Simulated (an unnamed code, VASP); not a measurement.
# TlBr: VASP beside the unnamed code

One calculation is typed for both programs; each brings its own data sets. How far apart do they land? The cell is taken from a series of runs on this material, whose earlier steps may have relaxed, scaled, displaced or heated it; both programs get it as it stands.

Main program and level: unnamed code; plane waves, with VASP 6.6.1 beside it; PBE.

## Step 1: Starting point

It takes space group Pm-3m (No. 221, cubic). Conventional cell: a = 4.053 Å, b = 4.053 Å, c = 4.053 Å, α = 90.00°, β = 90.00°, γ = 90.00°. Nearest to Tl lie 8 Br at 3.51 Å. Nearest to Br lie 8 Tl at 3.51 Å. Farther neighbours and most contacts between anions are not listed.

## Step 2: unnamed code: relaxation of cell and atoms, PBE

The unnamed code runs on its default PAW (the set named soft_2) files.

The relaxed volume is the usual yardstick between codes: in a stiff, nearly cubic crystal its relative difference is about their pressure difference at one cell divided by the bulk modulus.

input.yaml reads:

```yaml
crystal:
  lattice:
    - [4.052835573, 0.0, 0.0]
    - [0.0, 4.052835573, 0.0]
    - [0.0, 0.0, 4.052835573]
  atoms:
    - { symbol: Tl, position: [0.0, 0.0, 0.0] }
    - { symbol: Br, position: [0.5, 0.5, 0.5] }
kpoints:
  mp_grid: { grid: [8, 8, 8] }
hamiltonian:
  xc: pbe
scf:
  occupations: { method: fixed }
output:
  forces: true
  stress: true
  eigenvalues: true
relax:
  adjacent_minimum: "off"
  f_tol: 0.001
  max_steps: 60
  cell: { stress_tol: 0.01 }
```

Launch:

```
dft run input.yaml --threads 2 --pin off --max-ram 5120MiB --backend cpu --events-out ev --progress --plain --runs-dir out
```

Numbers of over 12 decimals in the logs are rounded to 6 here.

The log of the run:

```text
Engine: dft, aarch64-unknown-linux-gnu
Pseudopotentials: kind: paw
Pseudopotential: Tl, paw, valence charge 13, recommended cutoff 420 eV (normal), Tl.paw
Pseudopotential: Br, paw, valence charge 7, recommended cutoff 420 eV (normal), Br.paw
Functional definition: PBE
  parameter kappa = 0.804
  parameter beta = 0.066725
  exchange = pbe_x(kappa = kappa, mu = beta*pi^2/3)
  correlation = pbe_c(beta = beta)
Crystal: 2 atoms, lattice volume = 66.570 Å³
Basis set: ecut = 420 eV, 1309 PW (Γ), exchange–correlation on 60×60×60 points (8 copies of the dense FFT grid, shifted against one another)
Bands: 14, of which v1, the nominal top of the filled ones, is band 10 counted from 1 (9 counted from 0)
Symmetry: 48 space group operations
Space group: Pm-3m (ITA 221), of the structure as read, at distance tolerance 4.1e-5 Å
k-points: 35 of 512
Non-local potential: Tl, projectors of the file, l = 0: 2, l = 1: 2, l = 2: 2, l = 3: 1
Non-local potential: Br, projectors of the file, l = 0: 2, l = 1: 2, l = 2: 2
PAW form: soft (Blöchl's): semilocal exchange-correlation on the pseudo side does not see the compensation charge
PAW one-centre angular grid: Tl, 590 points (default); XC on 64 Gauss nodes
PAW one-centre angular grid: Br, 110 points (default); XC on 64 Gauss nodes
Initial density: superposition of atomic densities (neutral atoms: chi_scale 0, normalization atom), corrected by the library's trained network
Initial wavefunctions: pseudopotential atomic-orbital guess
Functional: x = pbe(κ = 0.804, μ = 0.219515), c = pbe(β = 0.066725)
SCF iter   1: F=—  HF=-14229.007418 eV  |F-HF|=—  |Δ(HF+E_count)|=         —  Δρ=7.56e-4  dr2=7.83e-4  ethr=1.77e-3  ⟨swp⟩=4.8  Hψ=2213  notcnv=0  defer=56
preconditioner: auto → Resta (q_TF=auto, 2.233 Å⁻¹)  ε∞=3.5  [insulator: Δε(μ)=1.989 eV  Ē_g=12.895 eV  n_scr=18 (ndim 8)  ℏωp=20.4 eV  f_vac=0.000  ε∞_Penn≈3.5]
SCF iter   2: F=—  HF=-14229.006948 eV  |F-HF|=—  |Δ(HF+E_count)|=   4.70e-4  Δρ=7.60e-4  dr2=8.17e-4  ethr=3.92e-6  ⟨swp⟩=3.2  Hψ=1404  notcnv=0  defer=63
SCF iter   3: F=—  HF=-14229.006808 eV  |F-HF|=—  |Δ(HF+E_count)|=   1.40e-4  Δρ=4.92e-4  dr2=3.55e-4  ethr=3.92e-6  ⟨swp⟩=1.0  Hψ=490  notcnv=0  defer=62
SCF iter   4: F=—  HF=-14229.006738 eV  |F-HF|=—  |Δ(HF+E_count)|=   7.04e-5  Δρ=2.67e-4  dr2=1.04e-4  ethr=1.78e-6  ⟨swp⟩=1.0  Hψ=491  notcnv=0  defer=23
SCF iter   5: F=—  HF=-14229.006725 eV  |F-HF|=—  |Δ(HF+E_count)|=   1.30e-5  Δρ=8.31e-5  dr2=5.98e-6  ethr=5.18e-7  ⟨swp⟩=2.0  Hψ=840  notcnv=0  defer=15
SCF iter   6: F=—  HF=-14229.006745 eV  |F-HF|=—  |Δ(HF+E_count)|=   2.03e-5  Δρ=1.71e-4  dr2=4.40e-5  ethr=2.99e-8  ⟨swp⟩=2.0  Hψ=841  notcnv=0  defer=6
SCF iter   7: F=—  HF=-14229.006739 eV  |F-HF|=—  |Δ(HF+E_count)|=   5.96e-6  Δρ=1.28e-4  dr2=2.49e-5  ethr=2.99e-8  ⟨swp⟩=1.8  Hψ=597  notcnv=0  defer=6
SCF iter   8: F=—  HF=-14229.006734 eV  |F-HF|=—  |Δ(HF+E_count)|=   5.74e-6  Δρ=6.36e-5  dr2=6.24e-6  ethr=2.99e-8  ⟨swp⟩=2.0  Hψ=819  notcnv=0  defer=6
SCF iter   9: F=—  HF=-14229.006732 eV  |F-HF|=—  |Δ(HF+E_count)|=   1.65e-6  Δρ=2.47e-5  dr2=9.46e-7  ethr=2.99e-8  ⟨swp⟩=1.5  Hψ=540  notcnv=0  defer=6
SCF iter  10: F=-14229.006732 eV  HF=-14229.006732 eV  |F-HF|=2.35e-9  |Δ(HF+E_count)|=   2.67e-7  Δρ=1.14e-6  dr2=5.84e-10  ethr=5.00e-10  ⟨swp⟩=5.9  Hψ=2900  notcnv=0
SCF 1 converged in 10 iterations: F = -14229.006732 eV  dr2 = 5.84e-10
  greatest PAW one-centre occupation: 0.967 electrons in one spin orbital (limit 2), on the Tl atom at site 0 (counted from 0), in its partial waves of l = 2
relax step   1: F+E_penalty+E_count = -14229.00673177 eV  Δ(F+E_penalty+E_count) = +0.000e0 eV  max|allowed force component| = 4.980e-30 eV/Å  Δτ_max = 0.0000 Å  P = -0.002 GPa  Ω = 66.570 Å³  (10 SCF iters, dr2 threshold 1.00e-7 eV, accepted)
Initial density: handed on by an earlier stage of this run
Initial wavefunctions: pseudopotential atomic-orbital guess (no wavefunctions were taken with the density)
iter 1 solved again at ethr=7.00e-6 eV; its pass at ethr=3.10e-3 eV (dr2=1.40e-3 eV) is discarded
SCF iter   1: F=—  HF=-14229.006731 eV  |F-HF|=—  |Δ(HF+E_count)|=         —  Δρ=6.69e-6  dr2=1.36e-8  ethr=7.00e-6  ⟨swp⟩=2.6  Hψ=3459  notcnv=0  defer=65
eigensolver tolerance schedule: the retry pair's looser diagonalisation over-reported the residual by 102847.96 of it (diagonalisation noise at an unbounded share of the residual, at the tolerance the schedule requests for it); recorded, not acted on — ethr = c·dr2/N_el stays at c = 1.0e-1
preconditioner: auto → Resta (q_TF=auto, 2.233 Å⁻¹)  ε∞=3.5  [insulator: Δε(μ)=1.994 eV  Ē_g=12.893 eV  n_scr=18 (ndim 8)  ℏωp=20.4 eV  f_vac=0.000  ε∞_Penn≈3.5]
SCF iter   2: F=—  HF=-14229.006732 eV  |F-HF|=—  |Δ(HF+E_count)|=   7.18e-7  Δρ=3.76e-6  dr2=5.32e-9  ethr=6.80e-11  ⟨swp⟩=4.1  Hψ=1486  notcnv=0  defer=58
SCF iter   3: F=—  HF=-14229.006732 eV  |F-HF|=—  |Δ(HF+E_count)|=  8.53e-10  Δρ=2.30e-6  dr2=1.80e-9  ethr=2.66e-11  ⟨swp⟩=2.1  Hψ=713  notcnv=0  defer=58
SCF iter   4: F=—  HF=-14229.006732 eV  |F-HF|=—  |Δ(HF+E_count)|=  2.49e-10  Δρ=2.33e-7  dr2=3.19e-11  ethr=9.00e-12  ⟨swp⟩=2.0  Hψ=758  notcnv=0  defer=58
SCF iter   5: F=—  HF=-14229.006732 eV  |F-HF|=—  |Δ(HF+E_count)|=  8.55e-11  Δρ=2.54e-7  dr2=2.10e-11  ethr=1.60e-13 (applied; sched 1.00e-12)  ⟨swp⟩=2.2  Hψ=835  notcnv=0  defer=58
SCF iter   6: F=—  HF=-14229.006732 eV  |F-HF|=—  |Δ(HF+E_count)|=  7.28e-12  Δρ=1.78e-7  dr2=9.27e-12  ethr=1.05e-13 (applied; sched 1.00e-12)  ⟨swp⟩=1.0  Hψ=490  notcnv=0  defer=58
SCF iter   7: F=—  HF=-14229.006732 eV  |F-HF|=—  |Δ(HF+E_count)|=  3.64e-12  Δρ=9.88e-8  dr2=2.83e-12  ethr=4.63e-14 (applied; sched 1.00e-12)  ⟨swp⟩=2.0  Hψ=700  notcnv=0  defer=58
SCF iter   8: F=-14229.006732 eV  HF=-14229.006732 eV  |F-HF|=9.09e-12  |Δ(HF+E_count)|=    0.00e0  Δρ=4.81e-8  dr2=6.90e-13  ethr=1.00e-12  ⟨swp⟩=7.6  Hψ=2938  notcnv=0
SCF 2 converged in 8 iterations: F = -14229.006732 eV  dr2 = 6.90e-13
relax step   2: F+E_penalty+E_count = -14229.00673177 eV  Δ(F+E_penalty+E_count) = -3.729e-10 eV  max|allowed force component| = 2.317e-30 eV/Å  Δτ_max = 0.0000 Å  P = -0.002 GPa  Ω = 66.570 Å³  stress off target by 1.72e-3 GPa  SCF on the basis re-selected at this cell (its energy is not comparable with the rows above)  (8 SCF iters)
basis re-selected at this cell: Δ(F+E_penalty+E_count) = -3.729e-10 eV, ΔP = -0.000 GPa vs the last step (what re-selecting the basis moved, of the pressure what is left beyond the Pulay correction that the steps carried, after the strain that the cell walked since its last selection, with what the two solves' SCF thresholds leave and, on support functions, any second-order correction that the steps lacked; it is no  [...]
SCF converged after 8 iterations
Free energy (F): -14229.006732 eV
Harris-Foulkes:  -14229.006732 eV  (|F-HF|=9.09e-12)
Internal energy: -14229.006732 eV  (E = F + TS)
E sigma→0 (E₀):  -14229.006732 eV
Fermi energy:    4.440411 eV
--- Per-component energies (eV) ---
  E_band       = -52.773108
  E_kinetic    = 463.996036
  E_local      = -1259.511936  (includes V_loc(G=0)·N_el)
  E_nonlocal   = 388.035567
  E_hartree    = 440.329811
  E_xc         = -495.222004
  E_vxc        = -245.239705  (∫ρ·V_xc dr)
  E_paw        = -12408.537318  (= ΣΔE_a)
  E_vpaw       = -280.712704  (= ΣTr[D̂ρ^β])
  E_aug_tail   = 0.000032  (compensation charges beyond the density's cutoff)
  E_ewald      = -1358.096919
  E_smearing   = -0.000000  (= −TS)
  E_closure    = -0.000000  (closes the sum)
  Σ components = -14229.006732   (vs F -14229.006732, Δ=0.00e0)
--- Forces (eV/Å), atoms counted from 1 ---
  atom   1  Tl     0.00000000     0.00000000    -0.00000000
  atom   2  Br     0.00000000    -0.00000000     0.00000000
  max |Σ_I F_I| component: 4.83e-30 eV/Å
--- Stress (GPa, compression-positive) ---
       -0.001722      -0.000000       0.000000
       -0.000000      -0.001722       0.000000
        0.000000       0.000000      -0.001722
  P = ⅓ Tr σ = -0.0017 GPa (-0.017 kbar)
--- Band table (eV; the first three rows and the last of 35) ---
  k-point 0: bands = [... 6 lower, -0.0765, 3.3644, 3.3644, 3.3644, 11.4832, 11.4832, 11.4832, 11.5939]
  k-point 1: bands = [... 6 lower, -0.1789, 3.4238, 3.4238, 3.4266, 10.1351, 11.2966, 11.2966, 11.6929]
  k-point 2: bands = [... 6 lower, -0.4282, 3.5744, 3.5744, 3.6656, 8.5000, 10.8460, 10.8460, 11.9786]
  k-point 34: bands = [... 6 lower, 1.6738, 2.7796, 2.7796, 2.7796, 6.7926, 6.7926, 6.7926, 16.9391]
--- Relaxed structure (1 steps of the walk, 1 accepted, 1 SCFs on fresh bases) ---
  F+E_penalty+E_count = -14229.00673177 eV   max|allowed force component| = 2.317e-30 eV/Å   (the final SCF, on the basis selected at the relaxed cell)
  cell:  # Å, volume = 66.5698 Å³
    - [4.052835573, 0.0, 0.0]
    - [0.0, 4.052835573, 0.0]
    - [0.0, 0.0, 4.052835573]
  atoms:
    - { symbol: Tl, position: [0.0, 0.0, 0.0] }
    - { symbol: Br, position: [0.5, 0.5, 0.5] }
```

Run time: 2.9 s. Hardware: 2 threads of Arm Neoverse V2, shared host.

## Step 3: VASP: relaxation of cell and atoms, PBE

The same cell, functional and mesh now go to VASP, with its own data sets.

Lines of VASP's logs that name or quote its potential files are left out.

INCAR reads:

```
PREC = Accurate
ENCUT = 600
EDIFF = 1E-7
ISMEAR = 0
SIGMA = 0.01
LREAL = False
LASPH = True
NELM = 80
ALGO = Normal
ISIF = 3
LWAVE = False
LCHARG = False
GGA = PE
IBRION = 2
NSW = 80
EDIFFG = -0.001
```

POSCAR reads:

```
TlBr
1.0
    4.0528355730      0.0000000000      0.0000000000
    0.0000000000      4.0528355730      0.0000000000
    0.0000000000      0.0000000000      4.0528355730
Tl Br
1 1
Direct
    0.0000000000      0.0000000000      0.0000000000
    0.5000000000      0.5000000000      0.5000000000
```

KPOINTS reads:

```
regular mesh
0
Gamma
  8 8 8
```

Potentials, in the order of the species: Tl_d and Br (PBE family, release 64).

Launch:

```
mpirun -np 1 vasp_std > vasp.out
```

The log of the run:

```text
[banner, memory and clock lines left out]
POSCAR found type information on POSCAR TlBr
 POSCAR found :  2 types and       2 ions
 LDA part: xc-table for (Slater+PW92), standard interpolation
 POSCAR, INCAR and KPOINTS ok, starting setup
 FFT: planning ... GRIDC
 FFT: planning ... GRID_SOFT
 FFT: planning ... GRID
 WAVECAR not read
 entering main loop
N       E                     dE             d eps       ncg     rms          rms(c)
DAV:   1     0.106154460480E+03    0.10615E+03   -0.10683E+04  1004   0.139E+03
DAV:   2    -0.138879456384E+01   -0.10754E+03   -0.10455E+03  1214   0.260E+02
DAV:   3    -0.582299932456E+01   -0.44342E+01   -0.44279E+01  1094   0.466E+01
DAV:   4    -0.584975131915E+01   -0.26752E-01   -0.26751E-01  1160   0.439E+00
DAV:   5    -0.585001081722E+01   -0.25950E-03   -0.25950E-03  1112   0.423E-01    0.253E+00
DAV:   6    -0.557433665976E+01    0.27567E+00   -0.47857E-01  1110   0.375E+00    0.147E+00
DAV:   7    -0.554483624646E+01    0.29500E-01   -0.16001E-01  1022   0.190E+00    0.818E-01
DAV:   8    -0.554567940797E+01   -0.84316E-03   -0.19873E-02  1034   0.102E+00    0.138E-01
DAV:   9    -0.554542721265E+01    0.25220E-03   -0.18534E-03  1148   0.244E-01    0.822E-02
DAV:  10    -0.554559413391E+01   -0.16692E-03   -0.42646E-04  1028   0.117E-01    0.247E-02
DAV:  11    -0.554558774707E+01    0.63868E-05   -0.52298E-05  1112   0.516E-02    0.589E-03
DAV:  12    -0.554558878358E+01   -0.10365E-05   -0.38985E-06  1064   0.135E-02    0.243E-03
DAV:  13    -0.554558887057E+01   -0.86987E-07   -0.25949E-07  1106   0.358E-03
   1 F= -.55455889E+01 E0= -.55455889E+01  d E =-.554559E+01
       N       E                     dE             d eps       ncg     rms          rms(c)
DAV:   1    -0.554560149863E+01   -0.12715E-04   -0.23166E-04   992   0.127E-01    0.198E-02
DAV:   2    -0.554559068631E+01    0.10812E-04   -0.20842E-05   986   0.354E-02    0.637E-03
DAV:   3    -0.554558921619E+01    0.14701E-05   -0.57347E-06  1004   0.190E-02    0.461E-03
DAV:   4    -0.554558957812E+01   -0.36193E-06   -0.13636E-07   960   0.275E-03    0.420E-04
DAV:   5    -0.554558957488E+01    0.32421E-08   -0.31961E-08   508   0.139E-03
   2 F= -.55455896E+01 E0= -.55455896E+01  d E =-.704306E-06
[... lines that VASP prints between these steps are left out, but for these:]
 reached required accuracy - stopping structural energy minimisation
```

OUTCAR, selected parts (step 3):

```text
 ion  position               nearest neighbor table
   1  0.000  0.000  0.000-
   2  0.500  0.500  0.500-

----------------------------------------------------------------------------------------

  volume of cell :      66.5698

  direct lattice vectors                    reciprocal lattice vectors
     4.052835573  0.000000000  0.000000000     0.246740827  0.000000000  0.000000000
     0.000000000  4.052835573  0.000000000     0.000000000  0.246740827  0.000000000
     0.000000000  0.000000000  4.052835573     0.000000000  0.000000000  0.246740827

 Following reciprocal coordinates:
            Coordinates               Weight
  0.000000  0.000000  0.000000      1.000000
  0.125000  0.000000  0.000000      6.000000
  0.250000  0.000000  0.000000      6.000000
  0.375000  0.000000  0.000000      6.000000
  0.500000  0.000000  0.000000      3.000000
  0.125000  0.125000  0.000000     12.000000
  0.250000  0.125000  0.000000     24.000000
  0.375000  0.125000  0.000000     24.000000
  0.500000  0.125000  0.000000     12.000000
  0.250000  0.250000  0.000000     12.000000
  0.375000  0.250000  0.000000     24.000000
  0.500000  0.250000  0.000000     12.000000
  0.375000  0.375000  0.000000     12.000000
  0.500000  0.375000  0.000000     12.000000
  0.500000  0.500000  0.000000      3.000000
  0.125000  0.125000  0.125000      8.000000
  0.250000  0.125000  0.125000     24.000000
  0.375000  0.125000  0.125000     24.000000
  0.500000  0.125000  0.125000     12.000000
  0.250000  0.250000  0.125000     24.000000
  0.375000  0.250000  0.125000     48.000000
  0.500000  0.250000  0.125000     24.000000
  0.375000  0.375000  0.125000     24.000000
  0.500000  0.375000  0.125000     24.000000
 [... further k-points ...]
   k-points           NKPTS =     35   k-points in BZ     NKDIM =     35   number of bands    NBANDS=     14
   number of dos      NEDOS =    301   number of ions     NIONS =      2
   total plane-waves  NPLWV =  32768
   dimension x,y,z NGX =    32 NGY =   32 NGZ =   32
[...]
1     -11.3851      2.00000
      2      -8.1482      2.00000
      3      -8.0741      2.00000
      4      -8.0680      2.00000
      5      -8.0608      2.00000
      6      -8.0550      2.00000
      7      -2.8974      2.00000
      8      -0.1360      2.00000
      9       1.1567      2.00000
     10       1.1881      2.00000
     11       5.2778      0.00000
     12       6.9989      0.00000
     13       8.1965      0.00000
     14      10.6251      0.00000

 k-point    12 :       0.5000    0.2500    0.0000
  band No.  band energies     occupation
      1     -11.3625      2.00000
      2      -8.1458      2.00000
      3      -8.0804      2.00000
      4      -8.0679      2.00000
      5      -8.0538      2.00000
      6      -8.0451      2.00000
      7      -2.9017      2.00000
      8       0.0140      2.00000
      9       0.8145      2.00000
     10       1.2306      2.00000
     11       5.2500      0.00000
     12       6.9075      0.00000
     13       8.1639      0.00000
     14      10.5527      0.00000

 k-point    13 :       0.3750    0.3750    0.0000
  band No.  band energies     occupation
      1     -11.3447      2.00000
      2      -8.1351      2.00000
      3      -8.0709      2.00000
      4      -8.0686      2.00000
      5      -8.0572      2.00000
      6      -8.0274      2.00000
      7      -2.5103      2.00000
      8      -0.5556      2.00000
      9       0.3976      2.00000
     10       1.2393      2.00000
     11       5.8692      0.00000
     12       6.7829      0.00000
     13       8.5541      0.00000
     14      10.2978      0.00000

 k-point    14 :       0.5000    0.3750    0.0000
  band No.  band energies     occupation
      1     -11.3278      2.00000
      2      -8.1311      2.00000
      3      -8.0758      2.00000
      4      -8.0680      2.00000
      5      -8.0522      2.00000
      6      -8.0120      2.00000
      7      -2.3126      2.00000
      8      -0.5447      2.00000
      9      -0.1260      2.00000
     10       1.2609      2.00000
     11       6.1709      0.00000
     12       6.6930      0.00000
     13       8.7241      0.00000
     14      10.0107      0.00000

 [... further k-points ...]

------------------------ aborting loop because EDIFF is reached ----------------------------------------

  FORCE on cell =-STRESS in cart. coord.  units (eV):
  Direction    XX          YY          ZZ          XY          YZ          ZX
  --------------------------------------------------------------------------------------
  augment    93.58647    93.58647    93.58647    -0.00000    -0.00000     0.00000
  -------------------------------------------------------------------------------------
  Total       -0.0008502     -0.0008502     -0.0008502      0.0000000      0.0000000     -0.0000000
  in kB       -0.0204667     -0.0204667     -0.0204667      0.0000000      0.0000000     -0.0000000
  external PRESSURE =      -0.0204667 kB  Pullay stress =       0.0000000 kB

 VOLUME and BASIS-vectors are now :
 -----------------------------------------------------------------------------
  energy-cutoff  :      600.00
  volume of cell :       66.55
      direct lattice vectors                 reciprocal lattice vectors
     4.052492706  0.000000000  0.000000000     0.246761703  0.000000000  0.000000000
    -0.000000000  4.052492706  0.000000000    -0.000000000  0.246761703  0.000000000
    -0.000000000 -0.000000000  4.052492706    -0.000000000 -0.000000000  0.246761703

 POSITION                                       TOTAL-FORCE (eV/Angst)
 -----------------------------------------------------------------------------------
      0.00000      0.00000      0.00000         0.000000      0.000000      0.000000
      2.02625      2.02625      2.02625        -0.000000     -0.000000      0.000000
 -----------------------------------------------------------------------------------
    total drift:                                0.000000      0.000000     -0.000000

  FREE ENERGIE OF THE ION-ELECTRON SYSTEM (eV)
  ---------------------------------------------------
  free  energy   TOTEN  =        -5.5455895749 eV

  energy  without entropy=       -5.5455895749  energy(sigma->0) =       -5.54558957

 reached required accuracy - stopping structural energy minimisation

[... 10 further parts left out ...]
```

## Step 4: Differences

Known differences besides the potentials themselves: fixed occupations in the unnamed code, narrow Gaussian smearing in VASP; the cutoff is 420 eV in the unnamed code and 600 eV in VASP; the unnamed code adds a Pulay correction to the stress that steers its cell, VASP none. Total energies have different zeros and are not compared.

Compared:

```tsv
quantity	unnamed code	VASP	difference
volume (Å³)	66.57	66.55	+0.03 %
edge a after relaxation, in the typed setting (Å)	4.053	4.053	+0.01 %
```

## Step 5: Results

| Item | Value |
| --- | --- |
| difference in volume (relaxation of cell and atoms, PBE) | 0.025 % |

What this shows: The difference in volume is 0.025 % (relaxation of cell and atoms, PBE), within the 1.2 % picked in this series as the mark of a large difference, as far as the stopping tolerances let one tell. Such differences can come from data sets, numerical settings and the points named under the comparisons, not from the functional's error against experiment.

[Lines on the potential files, build, host, timing and source positions are cut from VASP's logs without a mark.]

[Logs are printed without paths, hosts, clocks, repeated set-up lines and the standing remarks that a program may print on its own settings, such as how far it seeks lower states.]

[Hosts, paths, dates, database ids (printed as entryN), source tags and the programs' standing remarks are cut or masked in the printed files.]

[VASP runs that did not converge can be left out without a line of their own.]
